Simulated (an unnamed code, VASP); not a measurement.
# GaSe: VASP beside the unnamed code, part 2 of 2

One calculation is typed for both programs; each brings its own data sets. How far apart do they land? The structure shown is the start of the unnamed-code relaxation below; VASP solves that cell, so the two are compared at the walk's first step.

VASP 6.6.1 and the unnamed code.

So far. Step 3 (VASP: single point, PBEsol, start cell, pair 1): The run ends at a pressure of 7.73 GPa, with forces up to 0.96 eV/Å.

**6. VASP: single point, PBEsol, start cell, pair 2**

Level of this step: PBEsol; plane waves and PAW (Ga_d, Se) (VASP).

The same cell, functional, mesh and smearing now go to VASP, with its own data sets.

Contents of INCAR:

```
SYSTEM = GaSe
PREC = Accurate
ENCUT = 400
EDIFF = 1E-06
NELM = 120
ISMEAR = 0
SIGMA = 0.02
LREAL = .FALSE.
ALGO = Normal
GGA = PS
NBANDS = 25
LORBIT = 11
LWAVE = .FALSE.
LCHARG = .FALSE.
ISIF = 2
LASPH = .TRUE.
GGA_COMPAT = .FALSE.
EFERMI = MIDGAP
KPAR = 2
```

Contents of POSCAR:

```
GaSe
1.0
    1.8353250000      1.0596260000      8.0002330000
   -1.8353250000      1.0596260000      8.0002330000
    0.0000000000     -2.1192510000      8.0002330000
Ga Se
2 2
Direct
    0.0498082498      0.0498082498      0.0498082733
    0.9505369994      0.9505369994      0.9505374480
    0.7642875782      0.7642875782      0.7642879389
    0.5693668693      0.5693668693      0.5693671380
```

Contents of KPOINTS:

```
Automatic mesh
0
Gamma
9 9 9
0 0 0
```

The projector-augmented-wave data sets are Ga_d and Se (PBE family, release 64).

Started as:

```console
$ mpirun -np 2 vasp_std
```

Numbers of over 12 decimals in the logs are rounded to 6 here.

What it wrote:

```text
[banner, memory and clock lines left out]
running    2 mpi-ranks, on    1 nodes
[...]
[... a notice as in an earlier step ...]

 LDA part: xc-table for (Slater+PW92), standard interpolation
 POSCAR, INCAR and KPOINTS ok, starting setup
[...]
entering main loop
       N       E                     dE             d eps       ncg     rms          rms(c)
DAV:   1     0.247313732373E+03    0.24731E+03   -0.15879E+04  4310   0.182E+03
DAV:   2     0.125042223273E+02   -0.23481E+03   -0.22861E+03  4723   0.407E+02
DAV:   3    -0.160066822000E+02   -0.28511E+02   -0.28069E+02  5464   0.122E+02
DAV:   4    -0.168505438659E+02   -0.84386E+00   -0.84249E+00  4882   0.230E+01
[...]
DAV:  12    -0.165450902509E+02   -0.54802E-05   -0.14183E-05  4994   0.110E-01    0.127E-02
DAV:  13    -0.165450922284E+02   -0.19775E-05   -0.42821E-06  4812   0.434E-02    0.375E-03
DAV:  14    -0.165450924383E+02   -0.20985E-06   -0.10395E-06  3234   0.191E-02
   1 F= -.16545092E+02 E0= -.16545092E+02  d E =0.000000E+00
```

From OUTCAR (step 6):

```text
  Total        2.4711400      2.4711413      2.1777165      0.0000000      0.0000001      0.0000000
  in kB       42.4119852     42.4120079     37.3759794      0.0000000      0.0000016      0.0000000
  external PRESSURE =      40.7333242 kB  Pullay stress =       0.0000000 kB

 POSITION                                       TOTAL-FORCE (eV/Angst)
 -----------------------------------------------------------------------------------
      0.00000      0.00000      1.19543         0.000000     -0.000000     -0.186277
      0.00000     -0.00000     22.81356         0.000000      0.000000      0.188968
      0.00000     -0.00000     18.34344         0.000000      0.000000      0.538039
      0.00000     -0.00000     13.66521         0.000000     -0.000000     -0.540730
 -----------------------------------------------------------------------------------
    total drift:                               -0.000000      0.000708      0.000447

  FREE ENERGIE OF THE ION-ELECTRON SYSTEM (eV)
  ---------------------------------------------------
  free  energy   TOTEN  =       -16.5450924383 eV

  energy  without entropy=      -16.5450924383  energy(sigma->0) =      -16.54509244

[... 1 part as in an earlier step ...]

[... 2 further parts left out ...]
[key lines of the parts left out:]
E-fermi :   4.2657
```

The run ends at a pressure of 4.07 GPa, with forces up to 0.54 eV/Å.

**7. Side by side**

What differs besides the data sets and the points named for the pairs above, as far as they apply: the data sets hold 58 valence electrons in the unnamed code (on its default PAW (the set named soft_2) files) and 38 in VASP. Total energies have different zeros and are not compared.

Forces (eV/Å; atoms numbered as in POSCAR):

```csv
atom,"unnamed code x, y, z","VASP x, y, z"
Ga1,"0.000, 0.000, -0.158","0.000, 0.000, -0.186"
Ga2,"0.000, 0.000, 0.160","0.000, 0.000, 0.189"
Se3,"0.000, 0.000, 0.515","0.000, 0.000, 0.538"
Se4,"0.000, 0.000, -0.517","0.000, 0.000, -0.541"
```

The forces differ by 15 meV/Å r.m.s., which is 6.4 % of the r.m.s. force of 0.233 eV/Å (both taken over all components).

**8. The unnamed code: relaxation, PBEsol**

The two programs are compared at the cell with which this relaxation starts, whose forces are those of its first step. The cell compared in this pair holds 96.33 Å³, against 93.35 Å³ for the pair before.

The structure compared here is the start of the unnamed-code relaxation; VASP solves that cell, so the two are compared at the walk's first step.

Contents of input.yaml:

```yaml
crystal:
  lattice:
    - [1.8546461243, 1.0707804391, 8.0844524657]
    - [-1.8546461243, 1.0707804391, 8.0844524657]
    - [0.0, -2.1415608782, 8.0844524657]
  atoms:
    - { symbol: Ga, position: [0.0498082527, 0.0498082527, 0.0498082527] }
    - { symbol: Ga, position: [0.9505371293, 0.9505371293, 0.9505371293] }
    - { symbol: Se, position: [0.7642876792, 0.7642876792, 0.7642876792] }
    - { symbol: Se, position: [0.5693669388, 0.5693669388, 0.5693669388] }
kpoints:
  mp_grid: { grid: [9, 9, 9] }
hamiltonian:
  xc: pbesol
scf:
  occupations: { method: gaussian, width: 0.02 }
output:
  forces: true
  stress: true
  eigenvalues: true
relax:
  adjacent_minimum: "off"
  f_tol: 0.001
  max_steps: 60
  cell: { stress_tol: 0.02, fix: [volume] }
```

Started as:

```console
$ dft run input.yaml --threads 4 --pin off --max-ram 8192MiB --backend cpu --events-out ev --progress --plain --runs-dir out
```

What it wrote:

```text
[...]
Crystal: 4 atoms, lattice volume = 96.330 Å³
Basis set: ecut = 420 eV, 1905 PW (Γ), FFT grids on a1−a3, a2−a3, a3, exchange–correlation on 50×50×120 points (8 copies of the dense FFT grid, shifted against one another)
Bands: 35, of which v1, the nominal top of the filled ones, is band 29 counted from 1 (28 counted from 0)
Symmetry: 6 space group operations
[...]
cell:  # Å, volume = 96.3304 Å³
    - [1.868576, 1.078823, 7.964365]
    - [-1.868576, 1.078823, 7.964365]
    - [-2.8212513933614288e-18, -2.157646, 7.964365]
  atoms:
    - { symbol: Ga, position: [0.050962, 0.050962, 0.050962] }
    - { symbol: Ga, position: [0.949399, 0.949399, 0.949399] }
    - { symbol: Se, position: [0.766686, 0.766686, 0.766686] }
    - { symbol: Se, position: [0.566953, 0.566953, 0.566953] }
[key lines of the parts left out:]
SCF converged after 8 iterations
Free energy (F): -18337.039605 eV
Fermi energy:    7.921922 eV
P = ⅓ Tr σ = 0.5218 GPa (5.218 kbar)
```

Wall time 34 s (4 threads of Arm Neoverse V2, shared host); peak memory 0.55 GiB.

**9. VASP: single point, PBEsol, start cell, pair 3**

The same cell, functional, mesh and smearing now go to VASP, with its own data sets.

INCAR is that of step 6.

Contents of POSCAR:

```
GaSe
1.0
    1.8546460000      1.0707800000      8.0844520000
   -1.8546460000      1.0707800000      8.0844520000
    0.0000000000     -2.1415610000      8.0844520000
Ga Se
2 2
Direct
    0.0498082487      0.0498082487      0.0498082255
    0.9505373437      0.9505373437      0.9505368999
    0.7642878324      0.7642878324      0.7642874755
    0.5693670661      0.5693670661      0.5693668003
```

KPOINTS is that of step 6.

Started as:

```console
$ mpirun -np 2 vasp_std
```

What it wrote:

```text
[... set-up lines as in an earlier step ...]
 entering main loop
       N       E                     dE             d eps       ncg     rms          rms(c)
DAV:   1     0.249820991179E+03    0.24982E+03   -0.15840E+04  4293   0.182E+03
DAV:   2     0.131548535621E+02   -0.23667E+03   -0.22995E+03  4706   0.410E+02
DAV:   3    -0.160017858615E+02   -0.29157E+02   -0.28725E+02  5384   0.123E+02
DAV:   4    -0.168978294693E+02   -0.89604E+00   -0.89440E+00  4926   0.234E+01
[...]
DAV:  12    -0.166029722040E+02   -0.68505E-05   -0.19828E-05  5108   0.142E-01    0.129E-02
DAV:  13    -0.166029744383E+02   -0.22343E-05   -0.68309E-06  4772   0.385E-02    0.491E-03
DAV:  14    -0.166029747696E+02   -0.33128E-06   -0.16920E-06  3732   0.273E-02
   1 F= -.16602975E+02 E0= -.16602975E+02  d E =0.000000E+00
```

From OUTCAR (step 9):

```text
  Total        1.1441581      1.1441580      0.9919495      0.0000000     -0.0000000      0.0000000
  in kB       19.0297630     19.0297618     16.4982117      0.0000000     -0.0000007      0.0000000
  external PRESSURE =      18.1859122 kB  Pullay stress =       0.0000000 kB

 POSITION                                       TOTAL-FORCE (eV/Angst)
 -----------------------------------------------------------------------------------
      0.00000     -0.00000      1.20802         0.000000      0.000000     -0.100466
      0.00000     -0.00000     23.05372         0.000000     -0.000000      0.101885
      0.00000      0.00000     18.53654         0.000000     -0.000000      0.264674
      0.00000     -0.00000     13.80906         0.000000      0.000000     -0.266093
 -----------------------------------------------------------------------------------
    total drift:                                0.000000     -0.000742      0.000592

  FREE ENERGIE OF THE ION-ELECTRON SYSTEM (eV)
  ---------------------------------------------------
  free  energy   TOTEN  =       -16.6029747696 eV

  energy  without entropy=      -16.6029747696  energy(sigma->0) =      -16.60297477

[... 1 part as in an earlier step ...]

[... 2 further parts left out ...]
[key lines of the parts left out:]
E-fermi :   3.9324
```

The run ends at a pressure of 1.82 GPa, with forces up to 0.27 eV/Å.

**10. Differences**

What differs besides the data sets and the points named for the pairs above, as far as they apply: the data sets hold 58 valence electrons in the unnamed code (on its default PAW (the set named soft_2) files) and 38 in VASP. Total energies have different zeros and are not compared.

Forces (eV/Å; atoms numbered as in POSCAR):

```csv
atom,"unnamed code x, y, z","VASP x, y, z"
Ga1,"0.000, 0.000, -0.076","0.000, 0.000, -0.100"
Ga2,"0.000, 0.000, 0.077","0.000, 0.000, 0.102"
Se3,"0.000, 0.000, 0.242","0.000, 0.000, 0.265"
Se4,"0.000, 0.000, -0.243","0.000, 0.000, -0.266"
```

The forces differ by 14 meV/Å r.m.s., which is 11.8 % of the r.m.s. force of 0.116 eV/Å (both taken over all components).

**11. What came out**

- r.m.s. force difference (single point, PBEsol, start cell, pair 1): 4.0 % of the r.m.s. force
- r.m.s. force difference (single point, PBEsol, start cell, pair 2): 6.4 % of the r.m.s. force
- r.m.s. force difference (single point, PBEsol, start cell, pair 3): 14 meV/Å

What this shows: The r.m.s. force difference is 6.4 % of the r.m.s. force (single point, PBEsol, start cell, pair 2), beyond the 3 % picked in this series as the mark of a large difference. The data sets hold unlike numbers of valence electrons (58 in the unnamed code and 38 in VASP), so part of the differences may come from the potentials. What causes the difference of the single point, PBEsol, start cell, pair 1 pair stays open here. What causes the difference of the single point, PBEsol, start cell, pair 2 pair stays open here. What causes the difference of the single point, PBEsol, start cell, pair 3 pair stays open here. 10 further pairs of this series are not shown here. Such differences can come from data sets, numerical settings and the points named under the comparisons, not from the functional's error against experiment.

[Lines on the potential files, build, host, timing and source positions are cut from VASP's logs without a mark.]

[Logs are printed without paths, hosts, clocks, repeated set-up lines and the standing remarks that a program may print on its own settings, such as how far it seeks lower states.]

[Hosts, paths, dates, database ids (printed as entryN), source tags and the programs' standing remarks are cut or masked in the printed files.]

[VASP runs that did not converge can be left out without a line of their own.]
